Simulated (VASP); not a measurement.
# CuTe3 (P4/mmm) in VASP: notebook

CuTe3 is run at these levels: PBEsol; tasks: single point.

Everything below comes from runs of VASP 6.6.1. Logs are shortened: lines on timing, memory, paths and dates and some standing lists are left out, and cuts for length are marked.

## Step 1: The cell of the first run

Symmetry: P4/mmm, No. 123, tetragonal system. The conventional cell has a = 3.002 Å, b = 3.002 Å, c = 12.519 Å, α = 90.00°, β = 90.00°, γ = 90.00°. Within 3.3 Å of Te (site symmetry 4mm) lie 1 Cu at 2.53 Å and 4 Te at 3.00 Å. Within 4.0 Å of Te (site symmetry 4/mmm) lie 6 Te at 3.00 to 3.72 Å. Cu (site symmetry 4/mmm) has 2 Te at 2.53 Å and 4 Cu at 3.00 Å within 3.3 Å.

## Step 2: Single point, PBEsol (Au replaced by Cu, lengths x 0.996, strained)

File INCAR:

```
SYSTEM = CuTe3
PREC = Accurate ; ENCUT = 520
EDIFF = 1E-6 ; ISMEAR = 0
SIGMA = 0.1 ; LREAL = .FALSE.
LASPH = .TRUE. ; NELM = 60
ALGO = Normal ; ISIF = 2
LWAVE = .FALSE. ; LCHARG = .TRUE.
GGA = PS ; LELF = .TRUE.
LVHAR = .TRUE. ; NBANDS = 22
```

File KPOINTS:

```
Automatic mesh
0
G
  6 6 2
  0 0 0
```

File POSCAR:

```
CuTe3
1.0
    3.0017345260      0.0000000000      0.0000000000
    0.0000000000      3.0017345260      0.0000000000
    0.0000000000      0.0000000000     12.5188040705
Te Cu
3 1
Direct
    0.0000000000      0.0000000000      0.2024947600
    0.0000000000      0.0000000000      0.5000000000
    0.0000000000      0.0000000000      0.7975052400
    0.0000000000      0.0000000000      0.0000000000
```

Potentials or basis: VASP PAW PBE potentials, release 64 (Te, Cu).

Command:

```sh
$ cat potpaw_PBE.64/Te/POTCAR potpaw_PBE.64/Cu/POTCAR > POTCAR
$ mpirun -np 1 vasp_std > vasp.out
```

OUTCAR:

```text
SYSTEM = CuTe3
   PREC = Accurate
   ENCUT = 520
   EDIFF = 1E-6
   ISMEAR = 0
   LREAL = .FALSE.
   LASPH = .TRUE.
   NELM = 60
   ISIF = 2
   GGA = PS

 ion  position               nearest neighbor table
   1  0.000  0.000  0.202-   4 2.53
   2  0.000  0.000  0.500-
   3  0.000  0.000  0.798-   4 2.53
   4  0.000  0.000  0.000-   1 2.53   3 2.53

  LATTYP: Found a simple tetragonal cell.
 ALAT       =     3.0017345260
 C/A-ratio  =     4.1705233964

  Lattice vectors:

 A1 = (   3.0017345260,   0.0000000000,   0.0000000000)
 A2 = (   0.0000000000,   3.0017345260,   0.0000000000)
 A3 = (   0.0000000000,   0.0000000000,  12.5188040705)

Analysis of symmetry for initial positions (statically):
=====================================================================
 Subroutine PRICEL returns:
 Original cell was already a primitive cell.

 Routine SETGRP: Setting up the symmetry group for a
 simple tetragonal supercell.

 Subroutine GETGRP returns: Found 16 space group operations
 (whereof 16 operations were pure point group operations)
 out of a pool of 16 trial point group operations.

The static configuration has the point symmetry D_4h.

Analysis of symmetry for dynamics (positions and initial velocities):
=====================================================================
 Subroutine PRICEL returns:
 Original cell was already a primitive cell.

 Routine SETGRP: Setting up the symmetry group for a
 simple tetragonal supercell.

 Subroutine GETGRP returns: Found 16 space group operations
 (whereof 16 operations were pure point group operations)
 out of a pool of 16 trial point group operations.

The dynamic configuration has the point symmetry D_4h.

 Subroutine INISYM returns: Found 16 space group operations
 (whereof 16 operations are pure point group operations),
 and found     1 'primitive' translations

----------------------------------------------------------------------------------------

                                     Primitive cell

  volume of cell :     112.7996

  direct lattice vectors                    reciprocal lattice vectors
     3.001734526  0.000000000  0.000000000     0.333140720  0.000000000  0.000000000
     0.000000000  3.001734526  0.000000000     0.000000000  0.333140720  0.000000000
     0.000000000  0.000000000 12.518804070     0.000000000  0.000000000  0.079879835

  length of vectors
     3.001734526  3.001734526 12.518804070     0.333140720  0.333140720  0.079879835

  position of ions in fractional coordinates (direct lattice)
     0.000000000  0.000000000  0.202494760
     0.000000000  0.000000000  0.500000000
     0.000000000  0.000000000  0.797505240
     0.000000000  0.000000000  0.000000000

  ion indices of the primitive-cell ions
   primitive index   ion index
                 1           1
                 2           2
                 3           3
                 4           4

----------------------------------------------------------------------------------------

 KPOINTS: Automatic mesh

Automatic generation of k-mesh.
 Grid dimensions read from file:
 generate k-points for:    6    6    2

 Generating k-lattice:

  Cartesian coordinates                     Fractional coordinates (reciprocal lattice)
     0.055523453  0.000000000  0.000000000     0.166666667  0.000000000  0.000000000
     0.000000000  0.055523453  0.000000000     0.000000000  0.166666667  0.000000000
     0.000000000  0.000000000  0.039939917     0.000000000  0.000000000  0.500000000

  Length of vectors
     0.055523453  0.055523453  0.039939917

  Shift w.r.t. Gamma in fractional coordinates (k-lattice)
     0.000000000  0.000000000  0.000000000

 Subroutine IBZKPT returns following result:
 ===========================================

 Found     20 irreducible k-points:

 Following reciprocal coordinates:
            Coordinates               Weight
  0.000000  0.000000  0.000000      1.000000
  0.166667  0.000000  0.000000      4.000000
  0.333333  0.000000  0.000000      4.000000
  0.500000  0.000000  0.000000      2.000000
  0.166667  0.166667  0.000000      4.000000
  0.333333  0.166667  0.000000      8.000000
[... 12 lines left out ...]
  0.500000  0.333333  0.500000      4.000000
  0.500000  0.500000  0.500000      1.000000
   k-points           NKPTS =     20   k-points in BZ     NKDIM =     20   number of bands    NBANDS=     22
   number of dos      NEDOS =    301   number of ions     NIONS =      4
   total plane-waves  NPLWV =  55296
   dimension x,y,z NGX =    24 NGY =   24 NGZ =   96
   dimension x,y,z NGXF=    48 NGYF=   48 NGZF=  192
   ions per type =               3   1
   NGX,Y,Z   is equivalent  to a cutoff of  13.29, 13.29, 12.75 a.u.
   NGXF,Y,Z  is equivalent  to a cutoff of  26.58, 26.58, 25.50 a.u.
 SYSTEM =  CuTe3
   PREC   = accura    normal or accurate (medium, high low for compatibility)
   ISTART =      0    job   : 0-new  1-cont  2-samecut
   ICHARG =      2    charge: 1-file 2-atom 10-const
   ISPIN  =      1    spin polarized calculation?
   LNONCOLLINEAR =      F non collinear calculations
   LSORBIT =      F    spin-orbit coupling
   LASPH  =      T    aspherical Exc in radial PAW
   ENCUT  =  520.0 eV  38.22 Ry    6.18 a.u.   5.58  5.58 23.28*2*pi/ulx,y,z
   NELM   =     60;   NELMIN=  2; NELMDL= -5     # of ELM steps
   EDIFF  = 0.1E-05   stopping-criterion for ELM
   LREAL  =      F    real-space projection
   EDIFFG = 0.1E-04   stopping-criterion for IOM
   NSW    =      0    number of steps for IOM
   IBRION =     -1    ionic relax: 0-MD 1-quasi-New 2-CG
   NFREE  =      0    steps in history (QN), initial steepest desc. (CG)
   ISIF   =      2    stress and relaxation
   ISYM   =      2    0-nonsym 1-usesym 2-fastsym
   POTIM  = 0.5000    time-step for ionic-motion
   TEBEG  =    0.0;   TEEND  =   0.0 temperature during run
   PSTRESS=    0.0 pullay stress
   NELECT =      29.0000    total number of electrons
   NUPDOWN=      -1.0000    fix difference up-down
   EMIN   =  10.00;   EMAX   =-10.00  energy-range for DOS
   EFERMI =   0.00;   METHOD = LEGACY
   ISMEAR =     0;   SIGMA  =   0.10  broadening in eV -4-tet -1-fermi 0-gaus
   EFERMI_NEDOS =   21; number of points for ismear=-14 and -15
   IALGO  =     38    algorithm
   IMIX   =      4    mixing-type and parameters
     AMIX     =   0.40;   BMIX     =  1.00
     AMIX_MAG =   1.60;   BMIX_MAG =  1.00
  volume/ion in A,a.u.               =      28.20       190.30
  Fermi-wavevector in a.u.,A,eV,Ry     =   1.040970  1.967149 14.743535  1.083619
  Thomas-Fermi vector in A             =   2.175570
   LORBIT       =      0    0 simple, 1 ext, 2 COOP (PROOUT), +10 PAW based schemes
   GGA     = PS    functional components
   LHFCALC =     F    Hartree Fock is set to
   AEXX    =    0.0000 exact exchange contribution
   IVDW    =     0    specifies the selected vdW correction
   LEPSILON=     F    determine dielectric tensor
   LRPA    =     F    only Hartree local field effects (RPA)
 non-spin polarized calculation
 Gauss-broadening in eV      SIGMA  =   0.10
  energy-cutoff  :      520.00
  volume of cell :      112.80
 maximum number of plane-waves:      3063
 NGX is ok and might be reduce to    24
   NGX = 11   NGY = 11   NGZ = 47

 number of electron      29.0000002 magnetization

 Free energy of the ion-electron system (eV)
  ---------------------------------------------------
  ext. energy  EPLUGINS =         0.00000000
  ---------------------------------------------------
  free energy    TOTEN  =       -13.87593063 eV

  energy without entropy =      -13.85741891  energy(sigma->0) =      -13.86667477

 E-fermi :   6.2937     XC(G=0):  -9.6269

 val. band max:        6.2671723507   @ k =   0.1667   0.1667   0.0000
 cond. band min:       6.3115290376   @ k =   0.3333   0.3333   0.0000
 fundamental gap:      0.0443566869
 Fermi energy:         6.2936938817

 k-point     1 :       0.0000    0.0000    0.0000
  band No.  band energies     occupation
      1      -7.7615      2.00000
      2      -7.6002      2.00000
      3      -7.0979      2.00000
      4       0.1462      2.00000
      5       0.9573      2.00000
      6       2.7908      2.00000
[... 14 lines left out ...]
     21      13.2195      0.00000
     22      13.3303      0.00000

 k-point     2 :       0.1667    0.0000    0.0000
  band No.  band energies     occupation
      1      -7.3511      2.00000
      2      -7.1891      2.00000
      3      -6.6840      2.00000
      4       0.5488      2.00000
      5       1.3457      2.00000
      6       2.9043      2.00000
[... 14 lines left out ...]
     21      13.7228      0.00000
     22      14.1613      0.00000

 k-point     3 :       0.3333    0.0000    0.0000
  band No.  band energies     occupation
      1      -6.2408      2.00000
      2      -6.0735      2.00000
      3      -5.5581      2.00000
      4       1.4363      2.00000
      5       1.5876      2.00000
      6       1.6566      2.00000
[... 14 lines left out ...]
     21      13.3397      0.00000
     22      13.6768      0.00000

 k-point     4 :       0.5000    0.0000    0.0000
  band No.  band energies     occupation
      1      -5.3453      2.00000
      2      -5.1663      2.00000
      3      -4.6365      2.00000
      4      -0.2627      2.00000
      5      -0.1972      2.00000
      6       0.3381      2.00000
[... 14 lines left out ...]
     21      11.9026      0.00000
     22      12.2420      0.00000

 k-point     5 :       0.1667    0.1667    0.0000
  band No.  band energies     occupation
      1      -6.9401      2.00000
      2      -6.7772      2.00000
      3      -6.2693      2.00000
      4       0.9413      2.00000
      5       1.7276      2.00000
      6       3.0291      2.00000
[... 317 lines left out ...]
 k-point    18 :       0.3333    0.3333    0.5000
  band No.  band energies     occupation
      1      -4.6519      2.00000
      2      -4.5864      2.00000
      3      -3.9699      2.00000
      4       2.2748      2.00000
      5       2.4768      2.00000
      6       2.7836      2.00000
[... 14 lines left out ...]
     21      11.4698      0.00000
     22      11.7489      0.00000

 k-point    19 :       0.5000    0.3333    0.5000
  band No.  band energies     occupation
      1      -3.7287      2.00000
      2      -3.6364      2.00000
      3      -3.0006      2.00000
      4       1.0089      2.00000
      5       1.1247      2.00000
      6       1.6374      2.00000
[... 14 lines left out ...]
     21      10.5828      0.00000
     22      10.7307      0.00000

 k-point    20 :       0.5000    0.5000    0.5000
  band No.  band energies     occupation
      1      -2.7555      2.00000
      2      -2.6176      2.00000
      3      -1.9515      2.00000
      4       1.6047      2.00000
      5       1.6047      2.00000
      6       1.7924      2.00000
[... 14 lines left out ...]
     21       9.3356      0.00000
     22       9.3356      0.00000

------------------------ aborting loop because EDIFF is reached ----------------------------------------

  FORCE on cell =-STRESS in cart. coord.  units (eV):
  Direction    XX          YY          ZZ          XY          YZ          ZX
  --------------------------------------------------------------------------------------
  -------------------------------------------------------------------------------------
  Total        2.5220095      2.5220095     -2.7231531      0.0000000      0.0000000      0.0000000
  in kB       35.8220058     35.8220058    -38.6790000      0.0000000      0.0000000      0.0000000
  external PRESSURE =      10.9883372 kB  Pullay stress =       0.0000000 kB

 VOLUME and BASIS-vectors are now :
 -----------------------------------------------------------------------------
  energy-cutoff  :      520.00
  volume of cell :      112.80
      direct lattice vectors                 reciprocal lattice vectors
     3.001734526  0.000000000  0.000000000     0.333140720  0.000000000  0.000000000
     0.000000000  3.001734526  0.000000000     0.000000000  0.333140720  0.000000000
     0.000000000  0.000000000 12.518804070     0.000000000  0.000000000  0.079879835

 POSITION                                       TOTAL-FORCE (eV/Angst)
 -----------------------------------------------------------------------------------
      0.00000      0.00000      2.53499         0.000000      0.000000     -0.510052
      0.00000      0.00000      6.25940         0.000000     -0.000000      0.000000
      0.00000      0.00000      9.98381        -0.000000      0.000000      0.510052
      0.00000      0.00000      0.00000         0.000000     -0.000000      0.000000
 -----------------------------------------------------------------------------------
    total drift:                                0.000000      0.000000      0.000000

  FREE ENERGIE OF THE ION-ELECTRON SYSTEM (eV)
  ---------------------------------------------------
  free  energy   TOTEN  =       -13.8759306267 eV

  energy  without entropy=      -13.8574189102  energy(sigma->0) =      -13.86667477
```

Wall time 79 s (1 thread of Oxide Virtual Turin-like, shared host); peak memory 0.2 GiB.

Results:

- Free energy: -13.8759 eV
- Pressure: 1.1 GPa
- Largest force: 0.510 eV/Å
- Band gap on the k mesh: zero (an odd number of electrons rules out a gap without spin polarisation)

Forces on the atoms (eV/Å):
```
Te   0.000  0.000 -0.510
Te   0.000  0.000  0.000
Te   0.000  0.000  0.510
Cu   0.000  0.000  0.000
```

Levels at points of the mesh, in eV from the Fermi level:
```
           k point  band 10  band 11  band 12  band 13  band 14  band 15  band 16  band 17  band 18  band 19
(0.00, 0.00, 0.00)    -2.56    -2.13     0.15     2.45     2.45     2.69     2.69     3.01     3.01     5.71
(0.50, 0.00, 0.00)    -2.84    -2.50    -2.38    -1.46    -0.70     0.22     2.73     3.21     4.40     4.61
(0.50, 0.50, 0.00)    -3.21    -3.01    -2.57    -2.57    -1.93    -1.03     0.06     1.32     2.21     2.44
(0.00, 0.00, 0.50)    -2.56    -2.13     1.01     2.50     2.50     2.62     2.62     3.04     3.04     3.75
(0.50, 0.00, 0.50)    -2.50    -2.47    -2.38    -1.90    -0.90     0.15     3.37     3.81     3.99     4.44
(0.50, 0.50, 0.50)    -3.28    -3.01    -2.56    -2.56    -1.93    -0.47    -0.44     1.26     2.24     2.39
```

Caveat: the cell differs from its parent crystal (Au replaced by Cu, lengths x 0.996, strained); the stress differs along the axes, from -4 to 4 GPa; the PAW data sets were made with another functional, which shifts forces and pressure a little; spin-orbit coupling is left out, which moves the levels of the heavy elements; this functional lacks dispersion, which binds layers or chains, so the pressure and a relaxed spacing across them are unreliable.

## Step 3: Single point, PBEsol (Au replaced by Cu, lengths x 0.996, strained)

File INCAR:

```
PREC = Accurate
ENCUT = 520
EDIFF = 1E-6
ISMEAR = 0
SIGMA = 0.1
LREAL = F
LASPH = T
NELM = 80
ALGO = Normal
ISIF = 2
LWAVE = F
LCHARG = F
GGA = PS
NBANDS = 22
```

File KPOINTS:

```
regular mesh
0
Gamma
  14 14 4
```

POSCAR is that of step 2.

Potentials or basis: VASP PAW PBE potentials, release 64 (Te, Cu).

Command:

```sh
$ cat potpaw_PBE.64/Te/POTCAR potpaw_PBE.64/Cu/POTCAR > POTCAR
$ mpirun -np 1 vasp_std > vasp.out
```

Run time: 8.4 min. Hardware: 1 thread of Oxide Virtual Turin-like, shared host; peak memory 0.36 GiB.

It converged, with:

```yaml
Free_energy: -14.1794 eV
Pressure: 1.0 GPa
Largest_force: 0.496 eV/Å
Band_gap_on_the_k_mesh: zero (an odd number of electrons rules out a gap without spin polarisation)
```

Forces in eV/Å, atoms in the order of the input:
```
Te   0.000  0.000 -0.496
Te   0.000  0.000  0.000
Te   0.000  0.000  0.496
Cu   0.000  0.000  0.000
```

Stress tensor (GPa, compression positive):
```
 3.48  0.00  0.00
 0.00  3.48  0.00
 0.00  0.00 -4.04
```

Levels at points of the mesh, in eV from the Fermi level:
```
           k point  band 11  band 12  band 13  band 14  band 15  band 16  band 17  band 18
(0.00, 0.00, 0.00)    -2.04     0.20     2.46     2.46     2.70     2.70     3.07     3.07
(0.50, 0.00, 0.00)    -2.40    -2.29    -1.37    -0.65     0.29     2.77     3.27     4.41
(0.50, 0.50, 0.00)    -2.92    -2.49    -2.49    -1.83    -0.99     0.12     1.38     2.23
(0.00, 0.00, 0.50)    -2.04     1.06     2.51     2.51     2.63     2.63     3.10     3.10
(0.50, 0.00, 0.50)    -2.40    -2.29    -1.82    -0.83     0.22     3.42     3.87     4.02
(0.50, 0.50, 0.50)    -2.92    -2.48    -2.48    -1.83    -0.41    -0.40     1.32     2.26
```

Caveat: the cell differs from its parent crystal (Au replaced by Cu, lengths x 0.996, strained); the stress differs along the axes, from -4 to 3 GPa; the PAW data sets were made with another functional, which shifts forces and pressure a little; spin-orbit coupling is left out, which moves the levels of the heavy elements; this functional lacks dispersion, which binds layers or chains, so the pressure and a relaxed spacing across them are unreliable.

The gap in the log of VASP goes by the Fermi energy; the results here count the filled bands.